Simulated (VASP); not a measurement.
# LuB2Rh3 (P6/mmm) in VASP: single point with PBEsol

Aim: the single point of LuB2Rh3 with PBEsol.

Program: VASP 6.6.1. These are calculated values, not measurements. Logs are shortened: lines on timing, memory, paths and dates and some standing lists are left out, and cuts for length are marked.

## Step 1: The cell of the first run

It takes space group P6/mmm (No. 191, hexagonal). Conventional cell: a = 5.311 Å, b = 5.311 Å, c = 3.115 Å, α = 90.00°, β = 90.00°, γ = 120.00°. Within 2.9 Å of B (site symmetry -6m2) lie 6 Rh at 2.19 Å. Within 4.0 Å of Lu (site symmetry 6/mmm) lie 6 B at 3.07 Å and 12 Rh at 3.08 Å and 2 Lu at 3.11 Å. Within 2.9 Å of Rh (site symmetry mmm) lie 4 B at 2.19 Å and 4 Rh at 2.66 Å.

## Step 2: Single point, PBEsol

The input, INCAR:

```
SYSTEM = LuB2Rh3
PREC = Accurate
ENCUT = 600
EDIFF = 1E-6
ISMEAR = 0
SIGMA = 0.1
LREAL = .False.
LASPH = .True.
NELM = 120
ALGO = Normal
ISIF = 2
LWAVE = .False.
LCHARG = .False.
GGA = PS
NBANDS = 47
GGA_COMPAT = .False.
```

The input, KPOINTS:

```
Automatic mesh
0
Gamma
  6 6 6
  0 0 0
```

The input, POSCAR:

```
LuB2Rh3
1.0
    5.3109332430      0.0000000028      0.0000000000
   -2.6554666239      4.5994031048      0.0000000000
    0.0000000000      0.0000000000      3.1146062907
B Lu Rh
2 1 3
Direct
    0.3333333333      0.6666666667      0.5000000000
    0.6666666667      0.3333333333      0.5000000000
    0.0000000000      0.0000000000      0.5000000000
    0.5000000000      0.5000000000      0.0000000000
    0.5000000000      0.0000000000      0.0000000000
    0.0000000000      0.5000000000      0.0000000000
```

Potentials or basis: VASP PAW PBE potentials, release 64 (B, Lu, Rh_pv).

On the command line:

```
$ cat potpaw_PBE.64/B/POTCAR potpaw_PBE.64/Lu/POTCAR potpaw_PBE.64/Rh_pv/POTCAR > POTCAR
$ mpirun -np 1 vasp_std > vasp.out
```

OUTCAR:

```text
SYSTEM = LuB2Rh3
   PREC = Accurate
   ENCUT = 600
   EDIFF = 1E-6
   ISMEAR = 0
   LREAL = .False.
   LASPH = .True.
   NELM = 120
   ISIF = 2
   GGA = PS

 ion  position               nearest neighbor table
   1  0.333  0.667  0.500-   5 2.19   5 2.19   6 2.19   6 2.19   4 2.19   4 2.19
   2  0.667  0.333  0.500-   5 2.19   5 2.19   6 2.19   6 2.19   4 2.19   4 2.19
   3  0.000  0.000  0.500-   6 3.08   6 3.08   6 3.08   6 3.08   4 3.08   4 3.08   4 3.08   4 3.08
                             5 3.08   5 3.08   5 3.08   5 3.08
   4  0.500  0.500  0.000-   1 2.19   2 2.19   1 2.19   2 2.19   5 2.66   5 2.66   6 2.66   6 2.66
                             3 3.08   3 3.08   3 3.08   3 3.08
   5  0.500  0.000  0.000-   1 2.19   2 2.19   1 2.19   2 2.19   4 2.66   4 2.66   6 2.66   6 2.66
                             3 3.08   3 3.08   3 3.08   3 3.08
   6  0.000  0.500  0.000-   1 2.19   2 2.19   1 2.19   2 2.19   5 2.66   5 2.66   4 2.66   4 2.66
                             3 3.08   3 3.08   3 3.08   3 3.08

  LATTYP: Found a hexagonal cell.
 ALAT       =     5.3109332430
 C/A-ratio  =     0.5864517869

  Lattice vectors:

 A1 = (   5.3109332430,   0.0000000028,   0.0000000000)
 A2 = (  -2.6554666239,   4.5994031048,   0.0000000000)
 A3 = (   0.0000000000,   0.0000000000,   3.1146062907)

Analysis of symmetry for initial positions (statically):
=====================================================================
 Subroutine PRICEL returns:
 Original cell was already a primitive cell.

 Routine SETGRP: Setting up the symmetry group for a
 hexagonal supercell.

 Subroutine GETGRP returns: Found 24 space group operations
 (whereof 24 operations were pure point group operations)
 out of a pool of 24 trial point group operations.

The static configuration has the point symmetry D_6h.

Analysis of symmetry for dynamics (positions and initial velocities):
=====================================================================
 Subroutine PRICEL returns:
 Original cell was already a primitive cell.

 Routine SETGRP: Setting up the symmetry group for a
 hexagonal supercell.

 Subroutine GETGRP returns: Found 24 space group operations
 (whereof 24 operations were pure point group operations)
 out of a pool of 24 trial point group operations.

The dynamic configuration has the point symmetry D_6h.

 Subroutine INISYM returns: Found 24 space group operations
 (whereof 24 operations are pure point group operations),
 and found     1 'primitive' translations

----------------------------------------------------------------------------------------

                                     Primitive cell

  volume of cell :      76.0809

  direct lattice vectors                    reciprocal lattice vectors
     5.310933243  0.000000003  0.000000000     0.188290825  0.108709758  0.000000000
    -2.655466624  4.599403105  0.000000000    -0.000000000  0.217419517  0.000000000
     0.000000000  0.000000000  3.114606291     0.000000000  0.000000000  0.321067868

  length of vectors
     5.310933243  5.310933243  3.114606291     0.217419517  0.217419517  0.321067868

  position of ions in fractional coordinates (direct lattice)
     0.333333333  0.666666667  0.500000000
     0.666666667  0.333333333  0.500000000
     0.000000000  0.000000000  0.500000000
     0.500000000  0.500000000  0.000000000
     0.500000000  1.000000000  0.000000000
     0.000000000  0.500000000  0.000000000

  ion indices of the primitive-cell ions
   primitive index   ion index
                 1           1
                 2           2
                 3           3
                 4           4
                 5           5
                 6           6

----------------------------------------------------------------------------------------

 KPOINTS: Automatic mesh

Automatic generation of k-mesh.
 Grid dimensions read from file:
 generate k-points for:    6    6    6

 Generating k-lattice:

  Cartesian coordinates                     Fractional coordinates (reciprocal lattice)
     0.031381804  0.018118293  0.000000000     0.166666667 -0.000000000  0.000000000
    -0.000000000  0.036236586  0.000000000    -0.000000000  0.166666667  0.000000000
     0.000000000  0.000000000  0.053511311     0.000000000  0.000000000  0.166666667

  Length of vectors
     0.036236586  0.036236586  0.053511311

  Shift w.r.t. Gamma in fractional coordinates (k-lattice)
     0.000000000  0.000000000  0.000000000

 Subroutine IBZKPT returns following result:
 ===========================================

 Found     28 irreducible k-points:

 Following reciprocal coordinates:
            Coordinates               Weight
  0.000000  0.000000  0.000000      1.000000
  0.166667 -0.000000  0.000000      6.000000
  0.333333  0.000000  0.000000      6.000000
  0.500000  0.000000  0.000000      3.000000
  0.166667  0.166667  0.000000      6.000000
  0.333333  0.166667  0.000000     12.000000
[... 16 lines left out ...]
  0.166667 -0.000000  0.500000      6.000000
  0.333333  0.000000  0.500000      6.000000
 [... further k-points ...]
   k-points           NKPTS =     28   k-points in BZ     NKDIM =     28   number of bands    NBANDS=     47
   number of dos      NEDOS =    301   number of ions     NIONS =      6
   total plane-waves  NPLWV =  49392
   dimension x,y,z NGX =    42 NGY =   42 NGZ =   28
   dimension x,y,z NGXF=    84 NGYF=   84 NGZF=   56
   ions per type =               2   1   3
   NGX,Y,Z   is equivalent  to a cutoff of  13.15, 13.15, 14.95 a.u.
   NGXF,Y,Z  is equivalent  to a cutoff of  26.29, 26.29, 29.89 a.u.
 SYSTEM =  LuB2Rh3
   PREC   = accura    normal or accurate (medium, high low for compatibility)
   ISTART =      0    job   : 0-new  1-cont  2-samecut
   ICHARG =      2    charge: 1-file 2-atom 10-const
   ISPIN  =      1    spin polarized calculation?
   LNONCOLLINEAR =      F non collinear calculations
   LSORBIT =      F    spin-orbit coupling
   LASPH  =      T    aspherical Exc in radial PAW
   ENCUT  =  600.0 eV  44.10 Ry    6.64 a.u.  10.61 10.61  6.22*2*pi/ulx,y,z
   NELM   =    120;   NELMIN=  2; NELMDL= -5     # of ELM steps
   EDIFF  = 0.1E-05   stopping-criterion for ELM
   LREAL  =      F    real-space projection
   EDIFFG = 0.1E-04   stopping-criterion for IOM
   NSW    =      0    number of steps for IOM
   IBRION =     -1    ionic relax: 0-MD 1-quasi-New 2-CG
   NFREE  =      0    steps in history (QN), initial steepest desc. (CG)
   ISIF   =      2    stress and relaxation
   ISYM   =      2    0-nonsym 1-usesym 2-fastsym
   POTIM  = 0.5000    time-step for ionic-motion
   TEBEG  =    0.0;   TEEND  =   0.0 temperature during run
   PSTRESS=    0.0 pullay stress
   NELECT =      76.0000    total number of electrons
   NUPDOWN=      -1.0000    fix difference up-down
   EMIN   =  10.00;   EMAX   =-10.00  energy-range for DOS
   EFERMI =   0.00;   METHOD = LEGACY
   ISMEAR =     0;   SIGMA  =   0.10  broadening in eV -4-tet -1-fermi 0-gaus
   EFERMI_NEDOS =   21; number of points for ismear=-14 and -15
   IALGO  =     38    algorithm
   IMIX   =      4    mixing-type and parameters
     AMIX     =   0.40;   BMIX     =  1.00
     AMIX_MAG =   1.60;   BMIX_MAG =  1.00
  volume/ion in A,a.u.               =      12.68        85.57
  Fermi-wavevector in a.u.,A,eV,Ry     =   1.636518  3.092571 36.439017  2.678192
  Thomas-Fermi vector in A             =   2.727811
   LORBIT       =      0    0 simple, 1 ext, 2 COOP (PROOUT), +10 PAW based schemes
   GGA     = PS    functional components
   LHFCALC =     F    Hartree Fock is set to
   AEXX    =    0.0000 exact exchange contribution
   IVDW    =     0    specifies the selected vdW correction
   LEPSILON=     F    determine dielectric tensor
   LRPA    =     F    only Hartree local field effects (RPA)
 non-spin polarized calculation
 Gauss-broadening in eV      SIGMA  =   0.10
  energy-cutoff  :      600.00
  volume of cell :       76.08
 maximum number of plane-waves:      2569
   NGX = 21   NGY = 21   NGZ = 13

 number of electron      76.0000020 magnetization

 Free energy of the ion-electron system (eV)
  ---------------------------------------------------
  ext. energy  EPLUGINS =         0.00000000
  ---------------------------------------------------
  free energy    TOTEN  =       -47.85752112 eV

  energy without entropy =      -47.85023105  energy(sigma->0) =      -47.85387609

 E-fermi :   8.6931     XC(G=0): -13.3392

 val. band max:        8.6901356041   @ k =   0.0000   0.0000   0.3333
 cond. band min:       8.7625870801   @ k =   0.1667   0.1667   0.3333
 fundamental gap:      0.0724514760
 Fermi energy:         8.6930523601

 k-point     1 :       0.0000    0.0000    0.0000
  band No.  band energies     occupation
      1     -47.2392      2.00000
      2     -38.4142      2.00000
      3     -37.9631      2.00000
      4     -37.9631      2.00000
      5     -37.8624      2.00000
      6     -37.7853      2.00000
[... 39 lines left out ...]
     46      14.8597      0.00000
     47      14.8597      0.00000

 k-point     2 :       0.1667   -0.0000    0.0000
  band No.  band energies     occupation
      1     -47.2392      2.00000
      2     -38.3830      2.00000
      3     -37.9754      2.00000
      4     -37.9478      2.00000
      5     -37.8579      2.00000
      6     -37.7898      2.00000
[... 39 lines left out ...]
     46      14.6038      0.00000
     47      14.7513      0.00000

 k-point     3 :       0.3333    0.0000    0.0000
  band No.  band energies     occupation
      1     -47.2394      2.00000
      2     -38.3054      2.00000
      3     -38.0156      2.00000
      4     -37.9130      2.00000
      5     -37.8462      2.00000
      6     -37.8016      2.00000
[... 1039 lines left out ...]
     46      14.5145      0.00000
     47      16.0025      0.00000

 k-point    24 :       0.3333    0.0000    0.5000
  band No.  band energies     occupation
      1     -47.2001      2.00000
      2     -38.2947      2.00000
      3     -38.0055      2.00000
      4     -37.9427      2.00000
      5     -37.9029      2.00000
      6     -37.8938      2.00000
[... 39 lines left out ...]
     46      14.6887      0.00000
     47      14.8636      0.00000

 [... further k-points ...]

------------------------ aborting loop because EDIFF is reached ----------------------------------------

  FORCE on cell =-STRESS in cart. coord.  units (eV):
  Direction    XX          YY          ZZ          XY          YZ          ZX
  --------------------------------------------------------------------------------------
  -------------------------------------------------------------------------------------
  Total        0.0320149      0.0320149      0.0782217      0.0000000      0.0000000     -0.0000000
  in kB        0.6741980      0.6741980      1.6472605      0.0000000      0.0000000     -0.0000000
  external PRESSURE =       0.9985522 kB  Pullay stress =       0.0000000 kB

 VOLUME and BASIS-vectors are now :
 -----------------------------------------------------------------------------
  energy-cutoff  :      600.00
  volume of cell :       76.08
      direct lattice vectors                 reciprocal lattice vectors
     5.310933243  0.000000003  0.000000000     0.188290825  0.108709758  0.000000000
    -2.655466624  4.599403105  0.000000000    -0.000000000  0.217419517  0.000000000
     0.000000000  0.000000000  3.114606291     0.000000000  0.000000000  0.321067868

 POSITION                                       TOTAL-FORCE (eV/Angst)
 -----------------------------------------------------------------------------------
     -0.00000      3.06627      1.55730        -0.000000      0.000000      0.000000
      2.65547      1.53313      1.55730         0.000000     -0.000000      0.000000
      0.00000      0.00000      1.55730        -0.000000     -0.000000      0.000000
      1.32773      2.29970      0.00000        -0.000000     -0.000000      0.000000
      2.65547      0.00000      0.00000        -0.000000     -0.000000      0.000000
     -1.32773      2.29970      0.00000        -0.000000     -0.000000      0.000000
 -----------------------------------------------------------------------------------
    total drift:                                0.000000     -0.000000     -0.000000

  FREE ENERGIE OF THE ION-ELECTRON SYSTEM (eV)
  ---------------------------------------------------
  free  energy   TOTEN  =       -47.8575211164 eV

  energy  without entropy=      -47.8502310538  energy(sigma->0) =      -47.85387609
```

Run time: 2.8 min. Hardware: 1 thread of Intel Xeon 8481C, shared host; peak memory 0.29 GiB.

Results:

| Property | Result |
| --- | --- |
| Free energy | -47.8575 eV |
| Pressure | 0.1 GPa |
| Band gap on the k mesh | zero (bands 38 and 39 overlap by 1.01 eV) |

Levels at points of the mesh, in eV from the Fermi level:
| k point | band 34 | band 35 | band 36 | band 37 | band 38 | band 39 | band 40 | band 41 | band 42 | band 43 |
| --- | --- | --- | --- | --- | --- | --- | --- | --- | --- | --- |
| (0.00, 0.00, 0.00) | -1.06 | -1.06 | -1.00 | -1.00 | -0.78 | 0.90 | 1.08 | 1.16 | 2.60 | 2.60 |
| (0.50, 0.00, 0.00) | -2.01 | -1.96 | -1.92 | -1.27 | -0.89 | 0.58 | 1.72 | 2.04 | 2.78 | 3.62 |
| (0.00, 0.00, 0.50) | -1.52 | -1.14 | -1.14 | -0.67 | -0.30 | -0.30 | -0.11 | -0.11 | 0.93 | 4.09 |
| (0.50, 0.00, 0.50) | -2.07 | -1.24 | -0.90 | -0.63 | -0.14 | -0.11 | 0.20 | 2.03 | 2.71 | 4.59 |

Caveat: the PAW data sets were made with another functional, which shifts forces and pressure a little; spin-orbit coupling is left out, which moves the levels of the heavy elements.

The gap in the log of VASP goes by the Fermi energy; the results here count the filled bands.